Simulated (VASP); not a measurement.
# Ta18N18F (a cell with a defect) in VASP: further runs, part 2 of 2

VASP 6.6.1. The steps go on from the part before.

## Step 3: Single point, PBEsol

Contents of INCAR:

```
PREC = Accurate
ENCUT = 520
EDIFF = 1E-7
ISMEAR = 1
SIGMA = 0.1
LREAL = Auto
LASPH = True
NELM = 100
ALGO = Normal
ISIF = 2
LWAVE = False
LCHARG = False
GGA = PS
NBANDS = 172
LUSENCCL = False
```

Contents of KPOINTS:

```
regular mesh
0
Gamma
  3 3 4
```

Contents of POSCAR:

```
Ta18N18F
1.0
    7.7675072900      4.4845723700      0.0000000000
   -7.7675072400      4.4845724600      0.0000000000
    0.0000000000      0.0000000000      5.7917586500
Ta N F
18 18 1
Direct
    0.0069660100      0.0140970800     -0.0159729500
    0.3341906600      0.6685463200     -0.0006381800
    0.6657810700      0.3317372200     -0.0004276100
    0.0036339900      0.6558066800      0.2501272700
    0.3320338400      0.3331129700      0.2501312000
    0.6674728300     -0.0000039500      0.2501350500
    0.0008980200      0.3330995500      0.2501289400
    0.3323528200      0.0000067400      0.2501349500
    0.6520092200      0.6558014000      0.2501359600
    0.0069658600      0.0141005700      0.5162322300
    0.3341823300      0.6685384700      0.5009186600
    0.6657907200      0.3317447200      0.5006888200
   -0.0005086000      0.6669268700      0.7501320200
    0.3341783800      0.3350620700      0.7501317600
    0.6657633000      0.0007915600      0.7501328300
    0.0007027300      0.3350507400      0.7501313300
    0.3348567500      0.0007994600      0.7501342100
    0.6672790800      0.6669286400      0.7501391000
    0.1340315300      0.8719482000     -0.0055790400
    0.4633722300      0.5354113600     -0.0018532100
    0.7991062200      0.2023517300     -0.0000335900
    0.0718723100      0.5354033200     -0.0018545300
    0.4030715300      0.2023578800     -0.0000307600
    0.7377480700      0.8719548300     -0.0055846200
    0.1354910000      0.2711493900     -0.0003694800
    0.4652906600      0.9307610200      0.0013822700
    0.7958593500      0.5918829300      0.0024528500
    0.1340368200      0.8719555500      0.5058508500
    0.4633749400      0.5354129700      0.5021171800
    0.7991074800      0.2023531700      0.5003003300
    0.0718664400      0.5353999500      0.5021145400
    0.4030798600      0.2023623500      0.5003002500
    0.7377462400      0.8719542200      0.5058487500
    0.1354926900      0.2711541000      0.5006370900
    0.4652899000      0.9307566700      0.4988802500
    0.7958628700      0.5918860300      0.4978056000
   -0.0814037900     -0.1626343900      0.2501277500
```

Potentials or basis: VASP PAW PBE potentials, release 64 (Ta_pv, N, F).

The run is started by

```bash
$ cat potpaw_PBE.64/Ta_pv/POTCAR potpaw_PBE.64/N/POTCAR potpaw_PBE.64/F/POTCAR > POTCAR
$ mpirun -np 1 vasp_std > vasp.out
```

OUTCAR:

```text
PREC = Accurate
   ENCUT = 520
   EDIFF = 1E-7
   ISMEAR = 1
   LREAL = Auto
   LASPH = True
   NELM = 100
   ISIF = 2
   GGA = PS

 ion  position               nearest neighbor table
   1  0.007  0.014  0.984-  25 2.00  37 2.06  19 2.09  24 2.09  10 2.71  10 3.08  16 3.21  14 3.21
                             7 3.27   5 3.27  17 3.29  15 3.29   8 3.36   6 3.36  18 3.37  13 3.37
   2  0.334  0.669  0.999-  26 2.04  20 2.04  22 2.04  11 2.89  11 2.90   4 3.25   9 3.25  15 3.31
                            17 3.31   6 3.32   8 3.32  14 3.32  16 3.32  13 3.32  18 3.32   5 3.33
   3  0.666  0.332  1.000-  27 2.02  23 2.04  21 2.04  12 2.89  12 2.90  17 3.30  15 3.30   9 3.31
                             4 3.31   8 3.32   6 3.32  16 3.32  14 3.32  18 3.33  13 3.33   7 3.33
   4  0.004  0.656  0.250-  22 2.08  31 2.08  37 2.12  36 2.19  27 2.19  19 2.25  28 2.25   7 2.88
                            13 2.90  13 2.90   8 3.02   9 3.15   2 3.25  11 3.25  12 3.31   3 3.31
   5  0.332  0.333  0.250-  25 2.13  34 2.13  23 2.15  32 2.15  20 2.16  29 2.16   9 2.88  14 2.90
                            14 2.90   7 2.97   8 2.99  10 3.27   1 3.27   2 3.33  11 3.33   3 3.33
   6  0.667  1.000  0.250-  35 2.15  26 2.15  33 2.15  24 2.15  30 2.16  21 2.16  15 2.90  15 2.90
                             7 2.99   8 3.01   9 3.02   2 3.32  11 3.32  12 3.32   3 3.32  10 3.36
   7  0.001  0.333  0.250-  25 2.13  34 2.13  21 2.15  30 2.15  31 2.16  22 2.16   4 2.88  16 2.90
                            16 2.90   5 2.97   6 2.99  10 3.27   1 3.27  12 3.33   3 3.33  11 3.33
   8  0.332  0.000  0.250-  35 2.15  26 2.15  28 2.15  19 2.15  23 2.16  32 2.16  17 2.90  17 2.90
                             5 2.99   6 3.01   4 3.02   2 3.32  11 3.32   3 3.32  12 3.32  10 3.36
   9  0.652  0.656  0.250-  29 2.08  20 2.08  37 2.12  36 2.19  27 2.19  33 2.25  24 2.25   5 2.88
[... 22 lines left out ...]
  22  0.072  0.535  0.998-   2 2.04   4 2.08  16 2.13  13 2.15   7 2.16
  23  0.403  0.202  1.000-   3 2.04  14 2.15   5 2.15  17 2.15   8 2.16
  24  0.738  0.872  0.994-   1 2.09  15 2.12  18 2.15   6 2.15   9 2.25
[... 10 lines left out ...]
  35  0.465  0.931  0.499-  11 2.04  15 2.15  17 2.15   6 2.15   8 2.15
  36  0.796  0.592  0.498-  12 2.02  13 2.17  18 2.17   9 2.19   4 2.19
  37  0.919  0.837  0.250-   1 2.06  10 2.06   9 2.12   4 2.12

  LATTYP: Found a hexagonal cell.
 ALAT       =     8.9691448222
 C/A-ratio  =     0.6457425724

  Lattice vectors:

 A1 = (   7.7675072900,   4.4845723700,   0.0000000000)
 A2 = (  -7.7675072400,   4.4845724600,   0.0000000000)
 A3 = (   0.0000000000,   0.0000000000,   5.7917586500)

Analysis of symmetry for initial positions (statically):
=====================================================================
 Subroutine PRICEL returns:
 Original cell was already a primitive cell.

 Routine SETGRP: Setting up the symmetry group for a
 hexagonal supercell.

 Subroutine GETGRP returns: Found  1 space group operations
 (whereof  1 operations were pure point group operations)
 out of a pool of 24 trial point group operations.

The static configuration has the point symmetry C_1 .

Analysis of symmetry for dynamics (positions and initial velocities):
=====================================================================
 Subroutine PRICEL returns:
 Original cell was already a primitive cell.

 Routine SETGRP: Setting up the symmetry group for a
 hexagonal supercell.

 Subroutine GETGRP returns: Found  1 space group operations
 (whereof  1 operations were pure point group operations)
 out of a pool of 24 trial point group operations.

The dynamic configuration has the point symmetry C_1 .

 Subroutine INISYM returns: Found  1 space group operations
 (whereof  1 operations are pure point group operations),
 and found     1 'primitive' translations

----------------------------------------------------------------------------------------

[... 146 lines left out ...]
 SYSTEM =  unknown system
   PREC   = accura    normal or accurate (medium, high low for compatibility)
   ISTART =      0    job   : 0-new  1-cont  2-samecut
   ICHARG =      2    charge: 1-file 2-atom 10-const
   ISPIN  =      1    spin polarized calculation?
   LNONCOLLINEAR =      F non collinear calculations
   LSORBIT =      F    spin-orbit coupling
   LASPH  =      T    aspherical Exc in radial PAW
   ENCUT  =  520.0 eV  38.22 Ry    6.18 a.u.  16.68 16.68 10.77*2*pi/ulx,y,z
   NELM   =    100;   NELMIN=  2; NELMDL= -5     # of ELM steps
   EDIFF  = 0.1E-06   stopping-criterion for ELM
   LREAL  =      T    real-space projection
   EDIFFG = 0.1E-05   stopping-criterion for IOM
   NSW    =      0    number of steps for IOM
   IBRION =     -1    ionic relax: 0-MD 1-quasi-New 2-CG
   NFREE  =      0    steps in history (QN), initial steepest desc. (CG)
   ISIF   =      2    stress and relaxation
   ISYM   =      2    0-nonsym 1-usesym 2-fastsym
   POTIM  = 0.5000    time-step for ionic-motion
   TEBEG  =    0.0;   TEEND  =   0.0 temperature during run
   PSTRESS=    0.0 pullay stress
   NELECT =     295.0000    total number of electrons
   NUPDOWN=      -1.0000    fix difference up-down
   EMIN   =  10.00;   EMAX   =-10.00  energy-range for DOS
   EFERMI =   0.00;   METHOD = LEGACY
   ISMEAR =     1;   SIGMA  =   0.10  broadening in eV -4-tet -1-fermi 0-gaus
   EFERMI_NEDOS =   21; number of points for ismear=-14 and -15
   IALGO  =     38    algorithm
   IMIX   =      4    mixing-type and parameters
     AMIX     =   0.40;   BMIX     =  1.00
     AMIX_MAG =   1.60;   BMIX_MAG =  1.00
  volume/ion in A,a.u.               =      10.91        73.59
  Fermi-wavevector in a.u.,A,eV,Ry     =   1.474804  2.786976 29.593328  2.175048
  Thomas-Fermi vector in A             =   2.589531
   LORBIT       =      0    0 simple, 1 ext, 2 COOP (PROOUT), +10 PAW based schemes
   GGA     = PS    functional components
   LHFCALC =     F    Hartree Fock is set to
   AEXX    =    0.0000 exact exchange contribution
   IVDW    =     0    specifies the selected vdW correction
   LEPSILON=     F    determine dielectric tensor
   LRPA    =     F    only Hartree local field effects (RPA)
 non-spin polarized calculation
 Methfessel and Paxton  Order N= 1 SIGMA  =   0.10
  energy-cutoff  :      520.00
  volume of cell :      403.50
 maximum number of plane-waves:     10877
 NGX is ok and might be reduce to    70
   NGX = 33   NGY = 33   NGZ = 21

 number of electron     294.9999998 magnetization

 Free energy of the ion-electron system (eV)
  ---------------------------------------------------
  ext. energy  EPLUGINS =         0.00000000
  ---------------------------------------------------
  free energy    TOTEN  =      -431.33871890 eV

  energy without entropy =     -431.33772748  energy(sigma->0) =     -431.33838843

 E-fermi :   8.6081     XC(G=0): -13.3126

 val. band max:        8.5731624563   @ k =   0.0000  -0.3333   0.2500
 cond. band min:       8.6221265707   @ k =  -0.3333   0.3333   0.5000
 fundamental gap:      0.0489641144
 Fermi energy:         8.6081388600

 k-point     1 :       0.0000    0.0000    0.0000
  band No.  band energies     occupation
      1     -28.1553      2.00000
      2     -28.1191      2.00000
      3     -28.0699      2.00000
      4     -28.0070      2.00000
      5     -27.9517      2.00000
      6     -27.9431      2.00000
[... 3067 lines left out ...]
    158       9.7274     -0.00000
    159       9.7279     -0.00000
 [bands above 159 left out]

------------------------ aborting loop because EDIFF is reached ----------------------------------------

  FORCE on cell =-STRESS in cart. coord.  units (eV):
  Direction    XX          YY          ZZ          XY          YZ          ZX
  --------------------------------------------------------------------------------------
  -------------------------------------------------------------------------------------
  Total       14.7969018     17.5950148     15.2663055     -2.4215015     -0.0001488     -0.0007335
  in kB       58.7541048     69.8645808     60.6179674     -9.6150636     -0.0005909     -0.0029125
  external PRESSURE =      63.0788843 kB  Pullay stress =       0.0000000 kB

 VOLUME and BASIS-vectors are now :
 -----------------------------------------------------------------------------
  energy-cutoff  :      520.00
  volume of cell :      403.50
      direct lattice vectors                 reciprocal lattice vectors
     7.767507290  4.484572370  0.000000000     0.064370716  0.111493349 -0.000000000
    -7.767507240  4.484572460  0.000000000    -0.064370715  0.111493350  0.000000000
     0.000000000  0.000000000  5.791758650     0.000000000 -0.000000000  0.172659128

 POSITION                                       TOTAL-FORCE (eV/Angst)
 -----------------------------------------------------------------------------------
     -0.05539      0.09446      5.69925         0.030429     -0.052918     -0.193908
     -2.59711      4.49685      5.78806         0.000402     -0.002319     -0.135659
      2.59469      4.47344      5.78928         0.005782     -0.009951     -0.144256
     -5.06576      2.95731      1.44868         0.019253      0.011394      0.000631
     -0.00838      2.98290      1.44870        -0.029146     -0.035645      0.000653
     -2.58288      7.47788      1.44872        -0.065299     -0.048101     -0.000026
[... 29 lines left out ...]
      1.58439      6.22346      2.88317         0.009062     -0.015731     -0.028330
      0.63096      7.87474      1.44868         0.028239     -0.048741      0.001063
 -----------------------------------------------------------------------------------
    total drift:                               -0.002561      0.002033      0.000305

  FREE ENERGIE OF THE ION-ELECTRON SYSTEM (eV)
  ---------------------------------------------------
  free  energy   TOTEN  =      -431.3387189022 eV

  energy  without entropy=     -431.3377274776  energy(sigma->0) =     -431.33838843
```

Wall time 12 min (1 × NVIDIA H100 80GB with 1 thread of AMD EPYC 7R13 (Zen 3), shared host); peak memory 2 GiB.

Results:

```
Free energy            : -431.3387 eV
Pressure               : 6.3 GPa
Largest force          : 0.203 eV/Å
Band gap on the k mesh : zero (an odd number of electrons rules out a gap without spin polarisation)
```

Forces on the atoms (eV/Å):
```
Ta   0.030 -0.053 -0.194
Ta   0.000 -0.002 -0.136
Ta   0.006 -0.010 -0.144
Ta   0.019  0.011  0.001
Ta  -0.029 -0.036  0.001
Ta  -0.065 -0.048  0.000
Ta   0.046  0.009  0.000
Ta   0.075  0.032  0.000
Ta  -0.021 -0.011 -0.001
Ta   0.031 -0.053  0.193
Ta   0.001  0.000  0.134
Ta   0.006 -0.011  0.144
Ta  -0.101 -0.065  0.000
Ta   0.002  0.104  0.000
Ta  -0.046  0.028  0.000
Ta  -0.091  0.051  0.000
Ta  -0.001  0.053  0.000
Ta   0.105  0.055 -0.001
N   -0.040  0.018  0.022
N   -0.019 -0.020  0.023
N   -0.029 -0.007 -0.015
N    0.026  0.007  0.023
N    0.021  0.022 -0.016
N    0.005  0.043  0.022
N    0.011 -0.020 -0.006
N    0.016 -0.028 -0.030
N    0.009 -0.016  0.029
N   -0.040  0.017 -0.022
N   -0.019 -0.020 -0.022
N   -0.029 -0.007  0.015
N    0.026  0.007 -0.023
N    0.021  0.021  0.015
N    0.006  0.043 -0.022
N    0.012 -0.021  0.005
N    0.016 -0.028  0.031
N    0.009 -0.016 -0.028
F    0.028 -0.049  0.001
```

Levels at points of the mesh, in eV from the Fermi level:
```csv
k point,band 143,band 144,band 145,band 146,band 147,band 148,band 149,band 150,band 151,band 152
"(0.00, 0.00, 0.00)",-2.21,-1.89,-1.65,-1.28,-1.10,-0.10,0.34,0.66,1.10,1.19
"(0.00, 0.00, 0.50)",-1.91,-1.89,-1.82,-1.36,-1.32,0.21,0.26,0.76,0.85,0.86
```

Caveat: the PAW data sets were made with another functional, which shifts forces and pressure a little; spin-orbit coupling is left out, which moves the levels of the heavy elements; an odd number of electrons without spin polarisation forces a metal; a magnetic or distorted state may lie lower.

The gap in the log of VASP goes by the Fermi energy; the results here count the filled bands.